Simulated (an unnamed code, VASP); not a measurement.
# Cross-check of Si3H24C8 (amorphous poly(dimethylsilane) at 500 K) between VASP and the unnamed code

Aim: how closely do two programs agree when they are given the same cell, functional and k mesh? Of the first pair: The structure shown is the start of the unnamed-code relaxation below; VASP solves that cell, so the two are compared at the walk's first step.

Method: plane waves, with VASP 6.6.1 beside it; PBE with D3(BJ), in the unnamed code.

## 1. The structure

The cell holds 105 atoms: 24 C, 9 Si and 72 H. Cell: a = 10.712 Å, b = 10.712 Å, c = 10.712 Å, α = 90.0°, β = 90.0°, γ = 90.0°. As first built, before any earlier steps moved the atoms or strained the cell (in the runner's words): 3 poly(dimethylsilane) chains of 3 units placed at random, at 0.829 g/cm^3; overlaps pushed apart, then 20 ps at 800 K with MMFF94 bonds, angles, torsions, charges and radii (Halgren, J. Comput. Chem. 17, 490 (1996)) in harmonic and 12-6 forms; charges of ions scaled by 0.8. Snapshot after 30 ps at 500 K and fixed volume.

## 2. The unnamed code: relaxation, PBE with D3(BJ)

The unnamed code runs on its default PAW (the set named soft_2) files.

The two programs are compared at the cell with which this relaxation starts, whose forces are those of its first step.

input.yaml reads:

```yaml
crystal:
  lattice:
    - [10.71177, 0.0, 0.0]
    - [0.0, 10.71177, 0.0]
    - [0.0, 0.0, 10.71177]
  atoms:
    - { symbol: C, position: [0.95241, 0.219, 0.41499] }
    - { symbol: Si, position: [0.06667, 0.09678, 0.47164] }
    - { symbol: C, position: [0.01527, 0.02778, 0.61916] }
    - { symbol: C, position: [0.23048, 0.13441, 0.46504] }
    - { symbol: Si, position: [0.03007, 0.93268, 0.33625] }
    - { symbol: C, position: [0.99619, 0.00293, 0.17408] }
    - { symbol: C, position: [0.15621, 0.81104, 0.32312] }
    - { symbol: Si, position: [0.84654, 0.8203, 0.37911] }
    - { symbol: C, position: [0.88595, 0.68388, 0.29191] }
    - { symbol: C, position: [0.71161, 0.89656, 0.29943] }
    - { symbol: C, position: [0.83417, 0.76664, 0.54349] }
    - { symbol: H, position: [0.905, 0.27156, 0.49185] }
    - { symbol: H, position: [0.98558, 0.28684, 0.34634] }
    - { symbol: H, position: [0.88544, 0.16344, 0.36961] }
    - { symbol: H, position: [0.01831, 0.09497, 0.70596] }
    - { symbol: H, position: [0.06661, 0.93242, 0.63793] }
    - { symbol: H, position: [0.91361, 0.01071, 0.61071] }
    - { symbol: H, position: [0.27099, 0.13696, 0.37411] }
    - { symbol: H, position: [0.2504, 0.22574, 0.51073] }
    - { symbol: H, position: [0.28866, 0.05925, 0.52397] }
    - { symbol: H, position: [0.97771, 0.94145, 0.08557] }
    - { symbol: H, position: [0.08461, 0.05009, 0.14793] }
    - { symbol: H, position: [0.91646, 0.07126, 0.17644] }
    - { symbol: H, position: [0.17868, 0.79023, 0.22563] }
    - { symbol: H, position: [0.23271, 0.85543, 0.36647] }
    - { symbol: H, position: [0.12536, 0.73273, 0.38027] }
    - { symbol: H, position: [0.81992, 0.67839, 0.21468] }
    - { symbol: H, position: [0.86686, 0.59302, 0.34367] }
    - { symbol: H, position: [0.97502, 0.67161, 0.23908] }
    - { symbol: H, position: [0.6511, 0.8241, 0.2547] }
[... 69 atom lines left out ...]
    - { symbol: H, position: [0.65267, 0.25265, 0.92403] }
    - { symbol: H, position: [0.50955, 0.31091, 0.85986] }
    - { symbol: H, position: [0.55995, 0.14825, 0.85493] }
    - { symbol: H, position: [0.62967, 0.04659, 0.07311] }
    - { symbol: H, position: [0.51377, 0.01114, 0.2028] }
    - { symbol: H, position: [0.48824, 0.95834, 0.03328] }
kpoints:
  mp_grid: { grid: [1, 1, 1] }
hamiltonian:
  xc: pbe
  dispersion: d3bj
scf:
  occupations: { method: fixed }
output:
  forces: true
relax:
  f_tol: 0.05
  max_steps: 150
  cell: {}
```

Run with:

```bash
$ dft run input.yaml --threads 4 --pin off --max-ram 8192MiB --backend cpu --events-out ev --progress --plain --runs-dir out
```

Numbers of over 12 decimals in the logs are rounded to 6 here.

Output:

```text
Engine: dft, aarch64-unknown-linux-gnu
Pseudopotentials: kind: paw
Pseudopotential: C, paw, valence charge 4, recommended cutoff 420 eV (normal), C.paw
Pseudopotential: Si, paw, valence charge 4, recommended cutoff 420 eV (normal), Si.paw
Pseudopotential: H, paw, valence charge 1, recommended cutoff 420 eV (normal), H.paw
Functional definition: PBE
  parameter kappa = 0.804
  parameter beta = 0.066725
  exchange = pbe_x(kappa = kappa, mu = beta*pi^2/3)
  correlation = pbe_c(beta = beta)
Crystal: 105 atoms, lattice volume = 1229.090 Å³
Basis set: ecut = 420 eV, 23871 PW (Γ), exchange–correlation on 144×144×144 points (8 copies of the dense FFT grid, shifted against one another)
Bands: 207, of which v1, the nominal top of the filled ones, is band 102 counted from 1 (101 counted from 0)
Symmetry: 1 space group operations
Space group: P1 (ITA 1), of the structure as read, at distance tolerance 1.1e-4 Å
k-points: 1
Non-local potential: C, projectors of the file, l = 0: 2, l = 1: 2, l = 2: 1
Non-local potential: Si, projectors of the file, l = 0: 2, l = 1: 2, l = 2: 2
Non-local potential: H, projectors of the file, l = 0: 2, l = 1: 1
PAW form: soft (Blöchl's): semilocal exchange-correlation on the pseudo side does not see the compensation charge
PAW one-centre angular grid: C, 110 points (default); XC on 64 Gauss nodes
PAW one-centre angular grid: Si, 110 points (default); XC on 64 Gauss nodes
PAW one-centre angular grid: H, 110 points (default); XC on 64 Gauss nodes
Initial density: superposition of atomic densities (neutral atoms: chi_scale 0, normalization atom), corrected by the library's trained network
Initial wavefunctions: pseudopotential atomic-orbital guess
Functional: x = pbe(κ = 0.804, μ = 0.219515), c = pbe(β = 0.066725)
SCF iter   1: F=—  HF=-12905.650393 eV  |F-HF|=—  |Δ(HF+E_count)|=         —  Δρ=3.61e-3  dr2=2.85e-1  ethr=1.77e-3  ⟨swp⟩=5.0  Hψ=683  notcnv=0  defer=103
preconditioner: auto → Resta (q_TF=auto, 2.023 Å⁻¹)  ε∞=2.2  [insulator: Δε(μ)=3.024 eV  Ē_g=13.774 eV  n_scr=170 (ndim 8)  ℏωp=15.1 eV  f_vac=0.235  ε∞_Penn≈2.2]
SCF iter   2: F=—  HF=-12905.622561 eV  |F-HF|=—  |Δ(HF+E_count)|=   2.78e-2  Δρ=1.53e-3  dr2=4.27e-2  ethr=1.40e-4  ⟨swp⟩=3.0  Hψ=297  notcnv=0  defer=103
SCF iter   3: F=—  HF=-12905.634528 eV  |F-HF|=—  |Δ(HF+E_count)|=   1.20e-2  Δρ=5.40e-4  dr2=7.56e-3  ethr=2.09e-5  ⟨swp⟩=4.0  Hψ=212  notcnv=0  defer=24
automatic band count: iteration 3 solves 128 bands in place of 207: the levels show a gap, and the empty bands left out lie too high to hold charge; the band table lists the bands solved (type scf.n_extra_bands for more)
SCF iter   4: F=—  HF=-12905.638288 eV  |F-HF|=—  |Δ(HF+E_count)|=   3.76e-3  Δρ=1.64e-4  dr2=5.98e-4  ethr=3.71e-6  ⟨swp⟩=2.0  Hψ=180  notcnv=0  defer=24
SCF iter   5: F=—  HF=-12905.638360 eV  |F-HF|=—  |Δ(HF+E_count)|=   7.16e-5  Δρ=6.21e-5  dr2=6.83e-5  ethr=2.93e-7  ⟨swp⟩=2.0  Hψ=203  notcnv=0  defer=24
SCF iter   6: F=—  HF=-12905.639166 eV  |F-HF|=—  |Δ(HF+E_count)|=   8.06e-4  Δρ=1.79e-5  dr2=5.61e-6  ethr=3.35e-8  ⟨swp⟩=2.0  Hψ=225  notcnv=0  defer=24
SCF iter   7: F=—  HF=-12905.639164 eV  |F-HF|=—  |Δ(HF+E_count)|=   1.99e-6  Δρ=6.74e-6  dr2=8.02e-7  ethr=2.75e-9  ⟨swp⟩=2.0  Hψ=206  notcnv=0  defer=24
SCF iter   8: F=-12905.639164 eV  HF=-12905.639164 eV  |F-HF|=2.70e-8  |Δ(HF+E_count)|=   2.61e-7  Δρ=1.64e-6  dr2=5.52e-8  ethr=4.90e-11  ⟨swp⟩=3.0  Hψ=536  notcnv=0
SCF 1 converged in 8 iterations: F = -12905.639164 eV  dr2 = 5.52e-8
  greatest PAW one-centre occupation: 0.671 electrons in one spin orbital (limit 2), on the C atom at site 70 (counted from 0), in its partial waves of l = 0
relax step   1: F+E_penalty+E_count = -12905.63916377 eV  Δ(F+E_penalty+E_count) = +0.000e0 eV  max|allowed force component| = 3.647e0 eV/Å  Δτ_max = 0.0000 Å  P = +3.294 GPa  Ω = 1229.090 Å³  (8 SCF iters, dr2 threshold 1.00e-7 eV, accepted)
Crystal: 105 atoms, lattice volume = 1284.912 Å³
Basis set: ecut = 420 eV, 25143 PW (Γ), exchange–correlation on 144×144×144 points (8 copies of the dense FFT grid, shifted against one another)
Initial density: handed on by an earlier stage of this run
Initial wavefunctions: those handed on with the density
iter 1 solved again at ethr=1.92e-3 eV; its pass at ethr=3.10e-3 eV (dr2=3.92e0 eV) is discarded
SCF iter   1: F=—  HF=-12913.056979 eV  |F-HF|=—  |Δ(HF+E_count)|=         —  Δρ=2.06e-2  dr2=3.97e0  ethr=1.92e-3  ⟨swp⟩=1.0  Hψ=528  notcnv=0  defer=19
automatic band count: iteration 1 solves 128 bands in place of 207: the levels show a gap, and the empty bands left out lie too high to hold charge; the band table lists the bands solved (type scf.n_extra_bands for more)
preconditioner: auto → Resta (q_TF=auto, 2.008 Å⁻¹)  ε∞=2.8  [insulator: Δε(μ)=3.412 eV  Ē_g=11.065 eV  n_scr=178 (ndim 8)  ℏωp=14.8 eV  f_vac=0.274  ε∞_Penn≈2.8]
[...]
- [10.484415, 0.079110, 0.355796]
    - [0.079110, 10.480886, -0.216514]
    - [0.355796, -0.216514, 10.812686]
  atoms:
    - { symbol: C, position: [0.976120, 0.256047, 0.450682] }
    - { symbol: Si, position: [0.044898, 0.096859, 0.492339] }
    - { symbol: C, position: [-0.026993, 0.055520, 0.650601] }
    - { symbol: C, position: [0.223198, 0.111274, 0.500930] }
    - { symbol: Si, position: [0.016388, 0.934528, 0.338966] }
    - { symbol: C, position: [0.997937, 0.00581823, 0.182062] }
    - { symbol: C, position: [0.169282, 0.833735, 0.322791] }
    - { symbol: Si, position: [0.840759, 0.802338, 0.384431] }
    - { symbol: C, position: [0.861470, 0.655168, 0.277718] }
    - { symbol: C, position: [0.688081, 0.889873, 0.353836] }
    - { symbol: C, position: [0.827281, 0.749965, 0.549722] }
    - { symbol: H, position: [1.000267, 0.331415, 0.518417] }
    - { symbol: H, position: [1.013752, 0.283443, 0.358573] }
    - { symbol: H, position: [0.871542, 0.253743, 0.450254] }
    - { symbol: H, position: [0.00105513, 0.125817, 0.721678] }
    - { symbol: H, position: [0.00579404, 0.961073, 0.676917] }
    - { symbol: H, position: [0.868144, 0.055337, 0.653405] }
    - { symbol: H, position: [0.267917, 0.141073, 0.412435] }
    - { symbol: H, position: [0.247386, 0.181778, 0.573138] }
    - { symbol: H, position: [0.267517, 0.019714, 0.521443] }
    - { symbol: H, position: [0.987936, 0.929897, 0.110394] }
    - { symbol: H, position: [0.082228, 0.061563, 0.153980] }
    - { symbol: H, position: [0.913971, 0.069341, 0.182879] }
    - { symbol: H, position: [0.159513, 0.750498, 0.259439] }
    - { symbol: H, position: [0.249163, 0.890419, 0.285119] }
    - { symbol: H, position: [0.195125, 0.798528, 0.411843] }
    - { symbol: H, position: [0.870073, 0.680017, 0.180001] }
    - { symbol: H, position: [0.779802, 0.591639, 0.290629] }
    - { symbol: H, position: [0.948068, 0.600940, 0.296212] }
    - { symbol: H, position: [0.604687, 0.829170, 0.371879] }
    - { symbol: H, position: [0.688695, 0.918168, 0.257277] }
    - { symbol: H, position: [0.674417, 0.976683, 0.413798] }
    - { symbol: H, position: [0.914087, 0.699328, 0.573237] }
    - { symbol: H, position: [0.810416, 0.831373, 0.616032] }
    - { symbol: H, position: [0.746718, 0.684872, 0.562985] }
    - { symbol: C, position: [0.510750, 0.701956, 0.784031] }
    - { symbol: Si, position: [0.337662, 0.731632, 0.839759] }
    - { symbol: C, position: [0.317117, 0.729950, 0.014581] }
    - { symbol: C, position: [0.288327, 0.895491, 0.791203] }
    - { symbol: Si, position: [0.207563, 0.576843, 0.749491] }
    - { symbol: C, position: [0.177042, 0.628004, 0.587768] }
    - { symbol: C, position: [0.293125, 0.415466, 0.737249] }
    - { symbol: Si, position: [0.012464, 0.555023, 0.866461] }
    - { symbol: C, position: [0.931707, 0.716031, 0.901708] }
    - { symbol: C, position: [0.045212, 0.477575, 0.016065] }
    - { symbol: C, position: [0.902899, 0.448913, 0.777414] }
[...]
- { symbol: C, position: [0.547769, 0.522903, 0.431144] }
    - { symbol: Si, position: [0.490127, 0.379332, 0.340234] }
    - { symbol: C, position: [0.526969, 0.233458, 0.429758] }
    - { symbol: C, position: [0.312613, 0.401677, 0.326275] }
    - { symbol: Si, position: [0.602005, 0.353981, 0.144475] }
    - { symbol: C, position: [0.608347, 0.510229, 0.061477] }
    - { symbol: C, position: [0.770046, 0.297226, 0.171954] }
    - { symbol: Si, position: [0.513727, 0.197614, 0.013405] }
    - { symbol: C, position: [0.332853, 0.206523, 0.025204] }
    - { symbol: C, position: [0.576846, 0.222226, 0.848142] }
    - { symbol: C, position: [0.564747, 0.031940, 0.055396] }
[...]
- { symbol: H, position: [0.296452, 0.305205, 0.025183] }
    - { symbol: H, position: [0.292725, 0.152513, 0.948178] }
    - { symbol: H, position: [0.681312, 0.209748, 0.838565] }
    - { symbol: H, position: [0.553775, 0.318105, 0.817995] }
    - { symbol: H, position: [0.535801, 0.152640, 0.783810] }
    - { symbol: H, position: [0.669322, 0.022415, 0.052982] }
    - { symbol: H, position: [0.526107, 0.00931012, 0.148625] }
    - { symbol: H, position: [0.530493, 0.959692, -0.010505] }
```

Wall time 74 s (4 threads of Arm Neoverse V2, shared host); peak memory 1 GiB.

In the SCF lines HF is the Harris–Foulkes energy and dr2 the Hartree energy of the density residual, in eV; the loop may stop once dr2 is under the threshold and the program's other checks hold. Hψ counts applications of the Hamiltonian.

## 3. VASP: single point, PBE with D3(BJ), start cell, pair 1

The same cell, functional and mesh now go to VASP, with its own data sets.

Lines of VASP's logs that name or quote its potential files are left out.

INCAR reads:

```
SYSTEM = Si3H24C8
PREC = Accurate
ENCUT = 520
EDIFF = 1E-06
NELM = 120
ISMEAR = 0
SIGMA = 0.01
LREAL = Auto
ALGO = Normal
GGA = PE
IVDW = 12
NBANDS = 176
LORBIT = 11
LWAVE = .FALSE.
LCHARG = .FALSE.
ISIF = 2
LASPH = .TRUE.
GGA_COMPAT = .FALSE.
EFERMI = MIDGAP
NCORE = 2
```

POSCAR reads:

```
Si3H24C8
1.0
   10.7117700000      0.0000000000      0.0000000000
    0.0000000000     10.7117700000      0.0000000000
    0.0000000000      0.0000000000     10.7117700000
C Si H
24 9 72
Direct
    0.9524102926      0.2190020884      0.4149921068
    0.0152729194      0.0277825233      0.6191600454
    0.2304754490      0.1344128935      0.4650398580
    0.9961939063      0.0029313549      0.1740795405
    0.1562113451      0.8110424328      0.3231212022
    0.8859506879      0.6838832425      0.2919125411
    0.7116097526      0.8965558446      0.2994276389
    0.8341665290      0.7666426744      0.5434862772
    0.5069657022      0.6967009187      0.8110330972
    0.3129081375      0.7229244093      0.0192591887
    0.3181640382      0.8875190561      0.7818315741
    0.1823508160      0.6376817277      0.5989859752
    0.2974018299      0.4282392172      0.7289084810
    0.9709973235      0.7229524159      0.8613889208
    0.0424486336      0.5152929908      0.0269329905
    0.9406381952      0.4523995567      0.7816261925
    0.5626707818      0.5090942020      0.4139558635
    0.5095796493      0.2459537499      0.4437922024
    0.3130388349      0.4071409300      0.3276956096
    0.5637070251      0.4962765257      0.0844958396
    0.7155400088      0.2814287461      0.1855715722
    0.3091832629      0.1948977620      0.0435595611
    0.5514214738      0.2311382713      0.9139292573
    0.5317795285      0.0295189310      0.0992366341
    0.0666743218      0.0967813909      0.4716400744
    0.0300697270      0.9326843276      0.3362469508
    0.8465361000      0.8203032739      0.3791063475
    0.3459372261      0.7367503223      0.8558902964
    0.2223628775      0.5836197006      0.7542917744
    0.0338692858      0.5677306365      0.8614169274
[... 69 atom lines left out ...]
    0.6526745813      0.2526473216      0.9240302956
    0.5095516427      0.3109103351      0.8598578946
    0.5599541439      0.1482481420      0.8549287373
    0.6296718469      0.0465936068      0.0731064987
    0.5137713002      0.0111372817      0.2027956164
    0.4882386384      0.9583383512      0.0332811477
```

KPOINTS reads:

```
Automatic mesh
0
Gamma
1 1 1
0 0 0
```

Potentials, in the order of the species: C, Si and H (PBE family, release 64).

Run with:

```bash
$ mpirun -np 8 vasp_gam
```

Output:

```text
[banner, memory and clock lines left out]
running    8 mpi-ranks, on    1 nodes
[...]
LDA part: xc-table for (Slater+PW92), standard interpolation
 POSCAR, INCAR and KPOINTS ok, starting setup
[...]
entering main loop
       N       E                     dE             d eps       ncg     rms          rms(c)
DAV:   1     0.113724062970E+04    0.11372E+04   -0.92471E+04   352   0.101E+03
DAV:   2    -0.430114203251E+03   -0.15674E+04   -0.14939E+04   448   0.222E+02
DAV:   3    -0.594454902292E+03   -0.16434E+03   -0.16288E+03   456   0.725E+01
DAV:   4    -0.599920359215E+03   -0.54655E+01   -0.54493E+01   448   0.154E+01
[...]
DAV:  17    -0.526391456204E+03    0.37491E-05   -0.68719E-06   424   0.588E-03    0.758E-03
DAV:  18    -0.526391453743E+03    0.24613E-05   -0.23303E-06   352   0.401E-03    0.292E-03
DAV:  19    -0.526391453378E+03    0.36515E-06   -0.69017E-07   344   0.239E-03
   1 F= -.53193549E+03 E0= -.53193549E+03  d E =0.000000E+00
```

(Part 1 of 2 ends here.)

[Lines on the potential files, build, host, timing and source positions are cut from VASP's logs without a mark.]

[Logs are printed without paths, hosts, clocks, repeated set-up lines and the standing remarks that a program may print on its own settings, such as how far it seeks lower states.]

[Hosts, paths, dates, database ids (printed as entryN), source tags and the programs' standing remarks are cut or masked in the printed files.]

[VASP runs that did not converge can be left out without a line of their own.]

[The MMFF94 radii named for the starting cell were scaled by 0.96; in molecules described by MMFF94, hydrogen bound to N, O or S took a small fixed 12-6 site in their place.]
